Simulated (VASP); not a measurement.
These are LDA (Ceperley-Alder, Perdew-Zunger), VASP's LDA PAW potentials (set 64) (plane waves; VASP) values and carry that method's errors. For the first row: Settings: 520 eV cut-off, 16×16×16 Γ-centred mesh, first-order Methfessel-Paxton smearing of 0.10 eV, potentials Ag.

```csv
system,energy (eV/atom)
Ag (fcc),-3.7828
Ag atom,-0.1511
```

Atoms are spin-polarised in a large box without symmetry, with the spin fixed by Hund's rule, and may not be in the lowest state of each functional; no zero-point energy is added.

The cohesive energy of Ag is the energy of the free atom less that of the crystal per atom: -0.1511 − (-3.7828) = 3.632 eV/atom. Measured: 2.972 eV/atom at 0 K (as given by Gábor I. Csonka et al., Physical Review B (2009), arXiv:0903.4037; from 0 K enthalpies of formation; zero-point vibration energy (9/8 kB θD) added).

The compound is Ag in the fcc structure.
